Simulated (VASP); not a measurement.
# Lattice of MnSe across functionals and dispersion corrections

Which functional gives the lattice of MnSe as experiment finds it, and is a dearer one worth its cost? The levels: LDA, PBEsol, r2SCAN, r2SCAN + rVV10, AM05, vdW-DF-cx, BLYP + D3(BJ) and HSE06. LASPH is on for some levels and off for others; the table marks which. The start is a cell from a database of measured crystal structures.

Program: VASP 6.6.1. Level of theory: LDA, DFT+U (Mn d 4 eV), spin-polarised from a ferromagnetic start (one magnetic atom a cell); plane waves and PAW (Mn_pv, Se), in the first sound run; inputs show where later runs differ. Results are calculated unless marked as measured.

The database entry behind the starting cell differs from later determinations by our own check (about 0.4 % short), so it need not match the best structure at ambient conditions.

## (1) The starting structure

It takes space group Fm-3m (No. 225, cubic). Conventional cell: a = 5.440 Å, b = 5.440 Å, c = 5.440 Å, α = 90.00°, β = 90.00°, γ = 90.00°. Nearest to Mn lie 6 Se at 2.72 Å. Nearest to Se lie 6 Mn at 2.72 Å. Farther neighbours and most contacts between anions are not listed.

Structure file:

```xyz
2
Lattice="0.0000 2.7200 2.7200 2.7200 0.0000 2.7200 2.7200 2.7200 0.0000" Properties=species:S:1:pos:R:3 pbc="T T T"
Mn    0.0000    0.0000    0.0000
Se    2.7200    2.7200    2.7200
```

## (2) Magnetic order: ferromagnetic

The properties of a magnet depend on its order, so a few collinear patterns are compared first on the cell as listed, beginning with all moments parallel. LDA, the lowest rung, knows the local density alone. A Hubbard U penalises fractional filling of the localised shell, which semilocal functionals favour.

The input, INCAR:

```
SYSTEM = MnSe
PREC = Accurate
ENCUT = 400
EDIFF = 1E-06
NELM = 100
ISMEAR = -1
SIGMA = 0.05
LREAL = .FALSE.
ALGO = Normal
GGA = CA
NBANDS = 19
ISPIN = 2
MAGMOM = 4 0
LDAU = .TRUE.
LDAUTYPE = 2
LDAUL = 2 -1
LDAUU = 4 0
LDAUJ = 0 0
LDAUPRINT = 1
LASPH = .TRUE.
LMAXMIX = 4
LORBIT = 11
LWAVE = .FALSE.
LCHARG = .FALSE.
KPAR = 4
ISIF = 2
```

The input, POSCAR:

```
MnSe
1.0
    0.0000000000      2.7200000000      2.7200000000
    2.7200000000      0.0000000000      2.7200000000
    2.7200000000      2.7200000000      0.0000000000
Mn Se
1 1
Direct
    0.0000000000      0.0000000000      0.0000000000
    0.5000000000      0.5000000000      0.5000000000
```

The input, KPOINTS:

```
Automatic mesh
0
Gamma
7 7 7
0 0 0
```

The projector-augmented-wave data sets are Mn_pv and Se (PBE family, release 64).

Started as:

```
> mpirun -np 4 vasp_std
```

Log:

```text
[banner, memory and clock lines left out]
running    4 mpi-ranks, on    1 nodes
 distrk:  each k-point on    1 cores,    4 groups
 distr:  one band on    1 cores,    1 groups

 POSCAR found type information on POSCAR MnSe
 POSCAR found :  2 types and       2 ions
|                                                                             |
|               ----> ADVICE to this user running VASP <----                  |
|                                                                             |
|     You enforced a specific xc type in the INCAR file but a different       |
|     [... a line on the potential file left out ...]
|     I HOPE YOU KNOW WHAT YOU ARE DOING!                                     |
|                                                                             |

 LDA part: xc-table for (Slater(with rela. corr.)+CA(PZ))
 , standard interpolation
 POSCAR, INCAR and KPOINTS ok, starting setup
 FFT: planning ... GRIDC
 FFT: planning ... GRID_SOFT
 FFT: planning ... GRID
 WAVECAR not read
 entering main loop
       N       E                     dE             d eps       ncg     rms          rms(c)
DAV:   1     0.132557711956E+03    0.13256E+03   -0.89294E+03  1552   0.825E+02
DAV:   2    -0.610467765027E+01   -0.13866E+03   -0.13120E+03  1626   0.253E+02
DAV:   3    -0.122211689910E+02   -0.61165E+01   -0.60600E+01  1766   0.600E+01
DAV:   4    -0.122831520843E+02   -0.61983E-01   -0.61964E-01  1677   0.619E+00
DAV:   5    -0.122839562016E+02   -0.80412E-03   -0.80411E-03  1668   0.719E-01    0.934E+00
DAV:   6    -0.125623527393E+02   -0.27840E+00   -0.66021E+00  1652   0.292E+01    0.112E+01
DAV:   7    -0.128354557882E+02   -0.27310E+00   -0.54820E-01  1610   0.729E+00    0.606E+00
DAV:   8    -0.128535653532E+02   -0.18110E-01   -0.57632E-02  1675   0.211E+00    0.308E+00
DAV:   9    -0.128505417199E+02    0.30236E-02   -0.13665E-02  1656   0.127E+00    0.339E-01
DAV:  10    -0.128507263597E+02   -0.18464E-03   -0.23477E-03  1628   0.554E-01    0.175E-01
DAV:  11    -0.128507414809E+02   -0.15121E-04   -0.18884E-04  1674   0.127E-01    0.580E-02
DAV:  12    -0.128507532077E+02   -0.11727E-04   -0.43756E-05  1630   0.486E-02    0.318E-02
DAV:  13    -0.128507571325E+02   -0.39248E-05   -0.40029E-06  1651   0.176E-02    0.191E-02
DAV:  14    -0.128507586689E+02   -0.15364E-05   -0.15206E-06  1277   0.103E-02    0.432E-03
DAV:  15    -0.128507587413E+02   -0.72378E-07   -0.24735E-07   814   0.331E-03
   1 F= -.12850759E+02 E0= -.12850442E+02  d E =-.632815E-03  mag=     4.9972
```

Wall time 4 s (4 MPI ranks of Intel Xeon 6975P-C (Granite Rapids), shared host); peak memory 0.59 GiB.

The logs omit lines about the potential files and the build; timing stands in the text.

Parts of OUTCAR (step 2):

```text
ion  position               nearest neighbor table
   1  0.000  0.000  0.000-   2 2.72   2 2.72   2 2.72   2 2.72   2 2.72   2 2.72
   2  0.500  0.500  0.500-   1 2.72   1 2.72   1 2.72   1 2.72   1 2.72   1 2.72

  LATTYP: Found a face centered cubic cell.
 ALAT       =     5.4400000000

 Subroutine GETGRP returns: Found 48 space group operations
 (whereof 48 operations were pure point group operations)

The static configuration has the point symmetry O_h .

 Found     20 irreducible k-points:

   k-points           NKPTS =     20   k-points in BZ     NKDIM =     20   number of bands    NBANDS=     19

   dimension x,y,z NGX =    28 NGY =   28 NGZ =   28
   dimension x,y,z NGXF=    56 NGYF=   56 NGZF=   56

   ENCUT  =  400.0 eV  29.40 Ry    5.42 a.u.   6.27  6.27  6.27*2*pi/ulx,y,z

   NELECT =      19.0000    total number of electrons

 k-points in reciprocal lattice and weights: Automatic mesh
   0.00000000  0.00000000  0.00000000       0.003
   0.14285714  0.00000000  0.00000000       0.023
   0.28571429  0.00000000  0.00000000       0.023
   0.42857143  0.00000000  0.00000000       0.023
   0.14285714  0.14285714  0.00000000       0.017
   0.28571429  0.14285714  0.00000000       0.070
   0.42857143  0.14285714  0.00000000       0.070
  -0.42857143  0.14285714  0.00000000       0.070
  -0.28571429  0.14285714  0.00000000       0.070
[...]
-0.42857143  0.42857143  0.14285714       0.070
  -0.28571429  0.42857143  0.14285714       0.070

atom =   1  type =  1  l = 2

 onsite density matrix

spin component  1

  0.9323 -0.0000  0.0000  0.0000  0.0000
 -0.0000  0.9323 -0.0000  0.0000  0.0000
  0.0000 -0.0000  0.9514 -0.0000 -0.0000
  0.0000  0.0000 -0.0000  0.9323 -0.0000
  0.0000  0.0000 -0.0000 -0.0000  0.9514

spin component  2

  0.0167  0.0000  0.0000  0.0000 -0.0000
  0.0000  0.0167  0.0000 -0.0000 -0.0000
  0.0000  0.0000  0.0845  0.0000  0.0000
  0.0000 -0.0000  0.0000  0.0167  0.0000
 -0.0000 -0.0000  0.0000  0.0000  0.0845

 occupancies and eigenvectors

  o =  0.0167  v =  0.0000  0.0000  0.0000  0.0000  0.0000  0.0002 -0.9999  0.0000  0.0128 -0.0000      0.0000  0.0000  0.0000  0.0000  0.0000  0.0000  0.0000  0.0000  0.0000  0.0000
  o =  0.0167  v =  0.0000  0.0000  0.0000  0.0000  0.0000 -0.0001  0.0128  0.0000  0.9999  0.0000      0.0000  0.0000  0.0000  0.0000  0.0000  0.0000  0.0000  0.0000  0.0000  0.0000
  o =  0.0167  v =  0.0000  0.0000  0.0000  0.0000  0.0000  1.0000  0.0002 -0.0000  0.0001  0.0000      0.0000  0.0000  0.0000  0.0000  0.0000  0.0000  0.0000  0.0000  0.0000  0.0000
  o =  0.0845  v =  0.0000  0.0000  0.0000  0.0000  0.0000  0.0000  0.0000  0.0172  0.0000 -0.9999      0.0000  0.0000  0.0000  0.0000  0.0000  0.0000  0.0000  0.0000  0.0000  0.0000
  o =  0.0845  v =  0.0000  0.0000  0.0000  0.0000  0.0000 -0.0000  0.0000 -0.9999  0.0000 -0.0172      0.0000  0.0000  0.0000  0.0000  0.0000  0.0000  0.0000  0.0000  0.0000  0.0000
  o =  0.9323  v =  0.0000  0.2210  0.0000  0.9753 -0.0000  0.0000  0.0000  0.0000  0.0000  0.0000      0.0000  0.0000  0.0000  0.0000  0.0000  0.0000  0.0000  0.0000  0.0000  0.0000
  o =  0.9323  v =  0.0000  0.9753  0.0000 -0.2210 -0.0000  0.0000  0.0000  0.0000  0.0000  0.0000      0.0000  0.0000  0.0000  0.0000  0.0000  0.0000  0.0000  0.0000  0.0000  0.0000
  o =  0.9323  v =  1.0000  0.0000  0.0000  0.0000  0.0000  0.0000  0.0000  0.0000  0.0000  0.0000      0.0000  0.0000  0.0000  0.0000  0.0000  0.0000  0.0000  0.0000  0.0000  0.0000
  o =  0.9514  v =  0.0000  0.0000 -0.0076  0.0000  1.0000  0.0000  0.0000  0.0000  0.0000  0.0000      0.0000  0.0000  0.0000  0.0000  0.0000  0.0000  0.0000  0.0000  0.0000  0.0000
  o =  0.9514  v =  0.0000  0.0000 -1.0000  0.0000 -0.0076  0.0000  0.0000  0.0000  0.0000  0.0000      0.0000  0.0000  0.0000  0.0000  0.0000  0.0000  0.0000  0.0000  0.0000  0.0000

 average (electrostatic) potential at core
       1 -69.4832       2 -52.4653

 E-fermi :   5.4478

 spin component 1
 k-point     1 :       0.0000    0.0000    0.0000
  band No.  band energies     occupation
    ...
      8       0.2359      1.00000
      9       0.2359      1.00000
     10       4.0926      1.00000
     11       4.0926      1.00000
     12       4.0926      1.00000
     13       6.4117      0.00000
     14      13.3813      0.00000
     15      13.3813      0.00000
     16      13.3813      0.00000
     17      14.8221      0.00000
    ...

 k-point     2 :       0.1429    0.0000    0.0000
  band No.  band energies     occupation
    ...
      8       0.2885      1.00000
      9       0.2885      1.00000
     10       2.7138      1.00000
     11       4.3180      1.00000
     12       4.3180      1.00000
     13       7.7555      0.00000
     14      12.1422      0.00000
     15      13.0758      0.00000
     16      13.0758      0.00000
     17      14.5454      0.00000
    ...

 k-point     3 :       0.2857    0.0000    0.0000
  band No.  band energies     occupation
    ...
      8       0.4166      1.00000
      9       0.4166      1.00000
     10       1.4475      1.00000
     11       4.8017      1.00000
     12       4.8017      1.00000
     13       8.3975      0.00000
     14      11.5165      0.00000
     15      11.5165      0.00000
     16      12.2782      0.00000
     17      14.9103      0.00000
    ...

 k-point     4 :       0.4286    0.0000    0.0000
  band No.  band energies     occupation
    ...
      8       0.5237      1.00000
      9       0.5237      1.00000
     10       1.1691      1.00000
     11       5.2013      0.99283
     12       5.2013      0.99283
     13       7.9441      0.00000
     14      10.4614      0.00000
     15      10.4614      0.00000
     16      13.0802      0.00000
     17      15.9982      0.00000
    ...

 k-point     5 :       0.1429    0.1429    0.0000
  band No.  band energies     occupation
    ...
      8       0.2494      1.00000
      9       0.2494      1.00000
     10       3.1634      1.00000
     11       3.8251      1.00000
     12       3.8251      1.00000
     13       8.4031      0.00000
     14      11.9073      0.00000
     15      11.9640      0.00000
     16      13.4296      0.00000
     17      13.4296      0.00000
    ...

 k-point     6 :       0.2857    0.1429    0.0000
  band No.  band energies     occupation
    ...
      8       0.3252      1.00000
      9       0.4200      1.00000
     10       1.9188      1.00000
     11       3.8349      1.00000
     12       4.2402      1.00000
     13       9.1975      0.00000
     14      10.5042      0.00000
     15      11.6039      0.00000
     16      12.9934      0.00000
     17      14.3402      0.00000
    ...

  Total       -0.5527728     -0.5527728     -0.5527728      0.0000000      0.0000000     -0.0000000
  in kB      -22.0049585    -22.0049585    -22.0049585      0.0000000      0.0000000     -0.0000000
  external PRESSURE =     -22.0049585 kB  Pullay stress =       0.0000000 kB

  energy-cutoff  :      400.00
  volume of cell :       40.25
      direct lattice vectors                 reciprocal lattice vectors
     0.000000000  2.720000000  2.720000000    -0.183823529  0.183823529  0.183823529
     2.720000000  0.000000000  2.720000000     0.183823529 -0.183823529  0.183823529
     2.720000000  2.720000000  0.000000000     0.183823529  0.183823529 -0.183823529

 POSITION                                       TOTAL-FORCE (eV/Angst)
 -----------------------------------------------------------------------------------
      0.00000      0.00000      0.00000        -0.000000      0.000000     -0.000000
      2.72000      2.72000      2.72000         0.000000     -0.000000      0.000000
 -----------------------------------------------------------------------------------
    total drift:                               -0.000000      0.000000      0.000000

  FREE ENERGIE OF THE ION-ELECTRON SYSTEM (eV)
  ---------------------------------------------------
  free  energy   TOTEN  =       -12.8507587413 eV

  energy  without entropy=      -12.8501259265  energy(sigma->0) =      -12.85044233

 total charge
# of ion       s       p       d       tot
------------------------------------------
    1        0.235   6.172   4.901  11.308
    2        1.447   2.440   0.024   3.911
--------------------------------------------------
tot          1.682   8.612   4.925  15.219

 magnetization (x)
# of ion       s       p       d       tot
------------------------------------------
    1        0.046   0.036   4.471   4.552
    2        0.018   0.072   0.013   0.102
--------------------------------------------------
tot          0.064   0.107   4.483   4.654

[... 6 further parts left out ...]
```

The gap is read on the k-mesh alone, so it is an upper bound where the band edges lie off the mesh. Direct gaps are counted within one spin. The valence top and the conduction bottom belong to opposite spins. The PAW data sets were made with PBE, though LDA sets exist; this is a small mismatch. At this level the cell is under a tension of 2.2 GPa, so at these settings it is away from equilibrium.

Numbers from this step:

```yaml
scf_cycles: 15
electrons: 19
bands: 19
irreducible_k_points: 20
symmetry_operations: 48
free_energy_toten: -12.85 eV
energy_at_zero_smearing: -12.85 eV
fermi_energy: 5.448 eV
pressure: -2.200 GPa
moment_of_the_cell_from_the_last_line_of_the_log: 4.997 μB
metallic: no
valence_top_at_k: -0.2857, 0.1429, 0
conduction_bottom_at_k: 0.4286, 0.4286, 0
least_direct_gap_on_the_k_mesh_within_one_spin: 2.319 eV
gap_on_the_k_mesh: 0.3302 eV
```

Spin moment in the PAW sphere by atom:

```tsv
atom	spin moment in the PAW sphere (μB)
Mn1	4.55
Se2	0.10
```

The run ends ferromagnetic with a largest moment of 4.55 μB, and the mesh shows a gap of 0.33 eV.

(Continued in part 2 of 6.)

[Lines on the potential files, build, host, timing and source positions are cut from VASP's logs without a mark.]

[Logs are printed without paths, hosts, clocks, repeated set-up lines and the standing remarks that a program may print on its own settings, such as how far it seeks lower states.]

[Hosts, paths, dates, database ids (printed as entryN), source tags and the programs' standing remarks are cut or masked in the printed files.]

[A measured line is paired with the nearest computed mode of its activity, which favours agreement.]

[In band tables of VASP the shares of atoms and orbitals are scaled to a sum of 1 inside the atoms' spheres.]
